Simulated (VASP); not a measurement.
# LuSb (Fm-3m) in VASP: a series of runs

One crystal, LuSb, is run at these levels: PBE; tasks: single point, relaxation of cell and atoms.

All numbers are computed with VASP 6.6.1; they aren't measurements. Logs are shortened: lines on timing, memory, paths and dates and some standing lists are left out, and cuts for length are marked.

## 1. The crystal as given

It takes space group Fm-3m (No. 225, cubic). Conventional cell: a = 6.093 Å, b = 6.093 Å, c = 6.093 Å, α = 90.00°, β = 90.00°, γ = 90.00°. Lu (site symmetry m-3m) is surrounded by 6 Sb at 3.05 Å. Sb (site symmetry m-3m) is surrounded by 6 Lu at 3.05 Å.

The cell is a database's computed one.

## 2. Single point, PBE

INCAR

```
SYSTEM = LuSb
PREC = Accurate
ENCUT = 520
EDIFF = 1E-6
ISMEAR = 0
SIGMA = 0.1
LREAL = .False.
LASPH = .True.
NELM = 100
ALGO = Fast
ISIF = 2
LWAVE = .False.
LCHARG = .False.
GGA = PE
NBANDS = 22
```

KPOINTS

```
regular mesh
0
Gamma
  16 16 16
  0 0 0
```

POSCAR

```
LuSb
1.0
    0.0000000000      3.0463245230      3.0463245230
    3.0463245230      0.0000000000      3.0463245230
    3.0463245230      3.0463245230      0.0000000000
Lu Sb
1 1
Direct
    0.0000000000      0.0000000000      0.0000000000
    0.5000000000      0.5000000000      0.5000000000
```

Potentials or basis: VASP PAW PBE potentials, release 64 (Lu, Sb).

Run with:

```bash
> cat potpaw_PBE.64/Lu/POTCAR potpaw_PBE.64/Sb/POTCAR > POTCAR
> mpirun -np 1 vasp_std > vasp.out
```

OUTCAR:

```text
SYSTEM = LuSb
   PREC = Accurate
   ENCUT = 520
   EDIFF = 1E-6
   ISMEAR = 0
   LREAL = .False.
   LASPH = .True.
   NELM = 100
   ISIF = 2
   GGA = PE

 ion  position               nearest neighbor table
   1  0.000  0.000  0.000-   2 3.05   2 3.05   2 3.05   2 3.05   2 3.05   2 3.05
   2  0.500  0.500  0.500-   1 3.05   1 3.05   1 3.05   1 3.05   1 3.05   1 3.05

  LATTYP: Found a face centered cubic cell.
 ALAT       =     6.0926490460

  Lattice vectors:

 A1 = (   0.0000000000,   3.0463245230,   3.0463245230)
 A2 = (   3.0463245230,   0.0000000000,   3.0463245230)
 A3 = (   3.0463245230,   3.0463245230,   0.0000000000)

Analysis of symmetry for initial positions (statically):
=====================================================================
 Subroutine PRICEL returns:
 Original cell was already a primitive cell.

 Routine SETGRP: Setting up the symmetry group for a
 face centered cubic supercell.

 Subroutine GETGRP returns: Found 48 space group operations
 (whereof 48 operations were pure point group operations)
 out of a pool of 48 trial point group operations.

The static configuration has the point symmetry O_h .

Analysis of symmetry for dynamics (positions and initial velocities):
=====================================================================
 Subroutine PRICEL returns:
 Original cell was already a primitive cell.

 Routine SETGRP: Setting up the symmetry group for a
 face centered cubic supercell.

 Subroutine GETGRP returns: Found 48 space group operations
 (whereof 48 operations were pure point group operations)
 out of a pool of 48 trial point group operations.

The dynamic configuration has the point symmetry O_h .

 Subroutine INISYM returns: Found 48 space group operations
 (whereof 48 operations are pure point group operations),
 and found     1 'primitive' translations

----------------------------------------------------------------------------------------

                                     Primitive cell

  volume of cell :      56.5404

  direct lattice vectors                    reciprocal lattice vectors
     0.000000000  3.046324523  3.046324523    -0.164132218  0.164132218  0.164132218
     3.046324523  0.000000000  3.046324523     0.164132218 -0.164132218  0.164132218
     3.046324523  3.046324523  0.000000000     0.164132218  0.164132218 -0.164132218

  length of vectors
     4.308153456  4.308153456  4.308153456     0.284285340  0.284285340  0.284285340

  position of ions in fractional coordinates (direct lattice)
     0.000000000  0.000000000  0.000000000
     0.500000000  0.500000000  0.500000000

  ion indices of the primitive-cell ions
   primitive index   ion index
                 1           1
                 2           2

----------------------------------------------------------------------------------------

 KPOINTS: regular mesh

Automatic generation of k-mesh.
 Grid dimensions read from file:
 generate k-points for:   16   16   16

 Generating k-lattice:

  Cartesian coordinates                     Fractional coordinates (reciprocal lattice)
    -0.010258264  0.010258264  0.010258264     0.062500000  0.000000000  0.000000000
     0.010258264 -0.010258264  0.010258264     0.000000000  0.062500000  0.000000000
     0.010258264  0.010258264 -0.010258264     0.000000000  0.000000000  0.062500000

  Length of vectors
     0.017767834  0.017767834  0.017767834

  Shift w.r.t. Gamma in fractional coordinates (k-lattice)
     0.000000000  0.000000000  0.000000000

 Subroutine IBZKPT returns following result:
 ===========================================

 Found    145 irreducible k-points:

 Following reciprocal coordinates:
            Coordinates               Weight
  0.000000  0.000000  0.000000      1.000000
  0.062500  0.000000  0.000000      8.000000
  0.125000  0.000000  0.000000      8.000000
  0.187500  0.000000  0.000000      8.000000
  0.250000  0.000000  0.000000      8.000000
  0.312500  0.000000  0.000000      8.000000
[... 16 lines left out ...]
 -0.125000  0.062500  0.000000     24.000000
 -0.062500  0.062500  0.000000     12.000000
 [... further k-points ...]
   k-points           NKPTS =    145   k-points in BZ     NKDIM =    145   number of bands    NBANDS=     22
   number of dos      NEDOS =    301   number of ions     NIONS =      2
   total plane-waves  NPLWV =  32768
   dimension x,y,z NGX =    32 NGY =   32 NGZ =   32
   dimension x,y,z NGXF=    64 NGYF=   64 NGZF=   64
   ions per type =               1   1
   NGX,Y,Z   is equivalent  to a cutoff of  12.35, 12.35, 12.35 a.u.
   NGXF,Y,Z  is equivalent  to a cutoff of  24.70, 24.70, 24.70 a.u.
 SYSTEM =  LuSb
   PREC   = accura    normal or accurate (medium, high low for compatibility)
   ISTART =      0    job   : 0-new  1-cont  2-samecut
   ICHARG =      2    charge: 1-file 2-atom 10-const
   ISPIN  =      1    spin polarized calculation?
   LNONCOLLINEAR =      F non collinear calculations
   LSORBIT =      F    spin-orbit coupling
   LASPH  =      T    aspherical Exc in radial PAW
   ENCUT  =  520.0 eV  38.22 Ry    6.18 a.u.   8.01  8.01  8.01*2*pi/ulx,y,z
   NELM   =    100;   NELMIN=  2; NELMDL= -5     # of ELM steps
   EDIFF  = 0.1E-05   stopping-criterion for ELM
[... 8 lines left out ...]
   TEBEG  =    0.0;   TEEND  =   0.0 temperature during run
   PSTRESS=    0.0 pullay stress
   NELECT =      30.0000    total number of electrons
   NUPDOWN=      -1.0000    fix difference up-down
   EMIN   =  10.00;   EMAX   =-10.00  energy-range for DOS
   EFERMI =   0.00;   METHOD = LEGACY
   ISMEAR =     0;   SIGMA  =   0.10  broadening in eV -4-tet -1-fermi 0-gaus
   EFERMI_NEDOS =   21; number of points for ismear=-14 and -15
   IALGO  =     68    algorithm
   IMIX   =      4    mixing-type and parameters
     AMIX     =   0.40;   BMIX     =  1.00
     AMIX_MAG =   1.60;   BMIX_MAG =  1.00
  volume/ion in A,a.u.               =      28.27       190.78
  Fermi-wavevector in a.u.,A,eV,Ry     =   1.325345  2.504540 23.899184  1.756541
  Thomas-Fermi vector in A             =   2.454813
   LORBIT       =      0    0 simple, 1 ext, 2 COOP (PROOUT), +10 PAW based schemes
   GGA     = PE    functional components
   LHFCALC =     F    Hartree Fock is set to
   AEXX    =    0.0000 exact exchange contribution
   IVDW    =     0    specifies the selected vdW correction
   LEPSILON=     F    determine dielectric tensor
   LRPA    =     F    only Hartree local field effects (RPA)
 non-spin polarized calculation
 RMM-DIIS sequential band-by-band and
 Gauss-broadening in eV      SIGMA  =   0.10
  energy-cutoff  :      520.00
  volume of cell :       56.54
 maximum number of plane-waves:      1544
   NGX = 17   NGY = 17   NGZ = 17

 number of electron      30.0000012 magnetization

 Free energy of the ion-electron system (eV)
  ---------------------------------------------------
  ext. energy  EPLUGINS =         0.00000000
  ---------------------------------------------------
  free energy    TOTEN  =       -10.64067425 eV

  energy without entropy =      -10.63894341  energy(sigma->0) =      -10.63980883

 E-fermi :   4.9285     XC(G=0): -10.2631

 val. band max:        4.8819010125   @ k =   0.0625   0.0625   0.0000
 cond. band min:       4.9482643022   @ k =   0.1250   0.0625   0.0000
 fundamental gap:      0.0663632898
 Fermi energy:         4.9284722087

 k-point     1 :       0.0000    0.0000    0.0000
  band No.  band energies     occupation
      1     -51.7498      2.00000
      2     -22.3945      2.00000
      3     -22.3945      2.00000
      4     -22.3945      2.00000
      5      -5.4612      2.00000
      6      -0.4633      2.00000
[... 14 lines left out ...]
     21       8.4590      0.00000
     22      11.6369      0.00000

 k-point     2 :       0.0625    0.0000    0.0000
  band No.  band energies     occupation
      1     -51.7498      2.00000
      2     -22.3967      2.00000
      3     -22.3946      2.00000
      4     -22.3946      2.00000
      5      -5.4160      2.00000
      6      -0.4636      2.00000
[... 14 lines left out ...]
     21       8.8158      0.00000
     22      11.7774      0.00000

 k-point     3 :       0.1250    0.0000    0.0000
  band No.  band energies     occupation
      1     -51.7497      2.00000
      2     -22.4031      2.00000
      3     -22.3949      2.00000
      4     -22.3949      2.00000
      5      -5.2827      2.00000
      6      -0.4645      2.00000
[... 14 lines left out ...]
     21       9.6350      0.00000
     22      12.1475      0.00000

 k-point     4 :       0.1875    0.0000    0.0000
  band No.  band energies     occupation
      1     -51.7495      2.00000
      2     -22.4126      2.00000
      3     -22.3954      2.00000
      4     -22.3954      2.00000
      5      -5.0682      2.00000
      6      -0.4655      2.00000
[... 14 lines left out ...]
     21      10.5227      0.00000
     22      12.4490      0.00000

 k-point     5 :       0.2500    0.0000    0.0000
  band No.  band energies     occupation
      1     -51.7493      2.00000
      2     -22.4237      2.00000
      3     -22.3959      2.00000
      4     -22.3959      2.00000
      5      -4.7860      2.00000
      6      -0.4655      2.00000
[... 417 lines left out ...]
 k-point    22 :      -0.1875    0.0625    0.0000
  band No.  band energies     occupation
      1     -51.7494      2.00000
      2     -22.4164      2.00000
      3     -22.3983      2.00000
      4     -22.3944      2.00000
      5      -4.9475      2.00000
      6      -0.4646      2.00000
[... 14 lines left out ...]
     21      10.9078      0.00000
     22      12.5287      0.00000

 k-point    23 :      -0.1250    0.0625    0.0000
  band No.  band energies     occupation
      1     -51.7496      2.00000
      2     -22.4066      2.00000
      3     -22.3973      2.00000
      4     -22.3942      2.00000
      5      -5.1827      2.00000
      6      -0.4640      2.00000
[... 14 lines left out ...]
     21      10.2062      0.00000
     22      12.3894      0.00000

 k-point    24 :      -0.0625    0.0625    0.0000
  band No.  band energies     occupation
      1     -51.7497      2.00000
      2     -22.3997      2.00000
      3     -22.3960      2.00000
      4     -22.3942      2.00000
      5      -5.3418      2.00000
      6      -0.4635      2.00000
[... 14 lines left out ...]
     21       9.3551      0.00000
     22      11.9974      0.00000

 [... further k-points ...]
[... 5 lines left out ...]
  --------------------------------------------------------------------------------------
  -------------------------------------------------------------------------------------
  Total       -0.0647312     -0.0647312     -0.0647312      0.0000000      0.0000000     -0.0000000
  in kB       -1.8342795     -1.8342795     -1.8342795      0.0000000      0.0000000     -0.0000000
  external PRESSURE =      -1.8342795 kB  Pullay stress =       0.0000000 kB

 VOLUME and BASIS-vectors are now :
 -----------------------------------------------------------------------------
  energy-cutoff  :      520.00
  volume of cell :       56.54
      direct lattice vectors                 reciprocal lattice vectors
     0.000000000  3.046324523  3.046324523    -0.164132218  0.164132218  0.164132218
     3.046324523  0.000000000  3.046324523     0.164132218 -0.164132218  0.164132218
     3.046324523  3.046324523  0.000000000     0.164132218  0.164132218 -0.164132218

 POSITION                                       TOTAL-FORCE (eV/Angst)
 -----------------------------------------------------------------------------------
      0.00000      0.00000      0.00000        -0.000000     -0.000000     -0.000000
      3.04632      3.04632      3.04632         0.000000      0.000000      0.000000
 -----------------------------------------------------------------------------------
    total drift:                                0.000000     -0.000000     -0.000000

  FREE ENERGIE OF THE ION-ELECTRON SYSTEM (eV)
  ---------------------------------------------------
  free  energy   TOTEN  =       -10.6406742532 eV

  energy  without entropy=      -10.6389434132  energy(sigma->0) =      -10.63980883
```

Wall time 2.4 min (1 thread of Intel Xeon Platinum 8559C (Emerald Rapids), shared host); peak memory 0.33 GiB.

Results:

```yaml
Free_energy: -10.6407 eV
Pressure: -0.2 GPa
Band_gap_on_the_k_mesh: none (metal or under the smearing width)
```

Levels at points of the mesh, in eV from the Fermi level:
```tsv
k point	band 12	band 13	band 14	band 15	band 16	band 17	band 18	band 19
(0.00, 0.00, 0.00)	-5.35	0.78	0.78	0.78	1.18	1.18	1.18	1.89
(0.50, 0.00, 0.00)	-5.33	-4.89	-1.86	-1.86	3.08	3.20	3.20	3.32
(0.50, 0.50, 0.00)	-5.36	-3.35	-0.95	-0.95	-0.50	1.57	2.82	3.97
```

Spin-orbit coupling is left out, which matters for the levels of Lu, Sb.

## 3. Relaxation of cell and atoms, PBE

This run uses another cell than the first one, of 28.08 Å³/atom, 0.993 times its volume.

INCAR

```
  PREC = Accurate
  ENCUT = 600
  EDIFF = 1E-6
  ISMEAR = 0
  SIGMA = 0.1
  LREAL = F
  LASPH = T
  NELM = 80
  ALGO = Fast
  ISIF = 3
  LWAVE = F
  LCHARG = F
  GGA = PE
  IBRION = 2
  NSW = 100
  EDIFFG = -0.01
```

KPOINTS

```
regular mesh
0
Gamma
  16 16 16
```

POSCAR

```
LuSb
1.0
    0.0000000000      3.0393309600      3.0393309600
    3.0393309600      0.0000000000      3.0393309600
    3.0393309600      3.0393309600      0.0000000000
Lu Sb
1 1
Direct
    0.0000000000      0.0000000000      0.0000000000
    0.5000000000      0.5000000000      0.5000000000
```

Potentials or basis: VASP PAW PBE potentials, release 64 (Lu, Sb).

Run with:

```bash
> cat potpaw_PBE.64/Lu/POTCAR potpaw_PBE.64/Sb/POTCAR > POTCAR
> mpirun -np 1 vasp_std > vasp.out
```

Wall time 17 min (1 thread of Intel Xeon Platinum 8559C (Emerald Rapids), shared host); peak memory 0.42 GiB.

Results (log left out):

```
Free energy                            : -10.6410 eV
Relaxed volume                         : 28.36 Å³/atom
Relaxed cell                           : a = 4.313 Å, b = 4.313 Å, c = 4.313 Å, α = 60.00°, β = 60.00°, γ = 60.00°
Space group after relaxing (to 0.05 Å) : Fm-3m (No. 225)
Energy gained by relaxing              : 0.6 meV/atom
Ionic steps                            : 3
Pressure after relaxing                : 0.0 GPa
Band gap on the k mesh                 : none (metal or under the smearing width)
```

The path:
```csv
step,energy change (eV),largest force (eV/Å),pressure (GPa),volume (Å³)
1,0.0000,0.0000,0.61,56.15
2,-0.0008,0.0000,-0.25,57.02
3,-0.0011,0.0000,0.03,56.72
```

Final structure:
```
CELL_PARAMETERS angstrom
0.00000 3.04962 3.04962
3.04962 0.00000 3.04962
3.04962 3.04962 0.00000
ATOMIC_POSITIONS crystal
Lu 0.00000 0.00000 0.00000
Sb 0.50000 0.50000 0.50000
```

Levels at points of the mesh, in eV from the Fermi level:
| k point | band 13 | band 14 | band 15 | band 16 | band 17 | band 18 |
| --- | --- | --- | --- | --- | --- | --- |
| (0.00, 0.00, 0.00) | 0.77 | 0.77 | 0.77 | 1.18 | 1.18 | 1.18 |
| (0.50, 0.00, 0.00) | -4.88 | -1.86 | -1.86 | 3.07 | 3.19 | 3.19 |
| (0.50, 0.50, 0.00) | -3.35 | -0.95 | -0.95 | -0.50 | 1.58 | 2.81 |

The run has no spin-orbit coupling, so splittings on Lu, Sb are missing.

## 4. Single point, PBE

This run uses another cell than the first one, of 28.08 Å³/atom, 0.993 times its volume.

INCAR

```
SYSTEM = LuSb
PREC = Accurate
ENCUT = 520
EDIFF = 1E-6
ISMEAR = 0
SIGMA = 0.1
LREAL = .False.
LASPH = .True.
NELM = 60
ALGO = Normal
ISIF = 2
LWAVE = .False.
LCHARG = .False.
GGA = PE
NBANDS = 22
```

KPOINTS

```
Automatic mesh
0
Gamma
  6 6 6
  0 0 0
```

POSCAR is that of step 3.

Run with:

```bash
> cat potpaw_PBE.64/Lu/POTCAR potpaw_PBE.64/Sb/POTCAR > POTCAR
> mpirun -np 1 vasp_std > vasp.out
```

Wall time 22 s (1 thread of Intel Xeon Platinum 8559C (Emerald Rapids), shared host); peak memory 0.18 GiB.

It converged, with:

```
Free energy            : -10.6300 eV
Pressure               : 0.7 GPa
Band gap on the k mesh : none (metal or under the smearing width)
```

Levels at points of the mesh, in eV from the Fermi level:
| k point | band 12 | band 13 | band 14 | band 15 | band 16 | band 17 | band 18 | band 19 |
| --- | --- | --- | --- | --- | --- | --- | --- | --- |
| (0.00, 0.00, 0.00) | -5.10 | 1.03 | 1.03 | 1.03 | 1.41 | 1.41 | 1.41 | 2.13 |
| (0.50, 0.00, 0.00) | -5.08 | -4.67 | -1.64 | -1.64 | 3.33 | 3.45 | 3.45 | 3.57 |
| (0.50, 0.50, 0.00) | -5.11 | -3.13 | -0.71 | -0.71 | -0.29 | 1.84 | 3.07 | 4.22 |

## 5. Overview

```csv
task,cell,k mesh,cutoff (eV),gap on the mesh (eV),pressure (GPa)
single point,"Fm-3m, 28.27 Å³/atom",16 × 16 × 16,520,none,-0.2
relaxation of cell and atoms,relaxed,16 × 16 × 16,600,none,0.0
single point,"Fm-3m, 28.08 Å³/atom",6 × 6 × 6,520,none,0.7
```

Alike in all rows: level PBE; potentials or basis VASP PAW PBE potentials, release 64 (Lu, Sb); no spin polarisation; smearing gaussian 0.1 eV.

Total energies depend on the potentials used, so only differences within one code and one set of settings carry meaning.
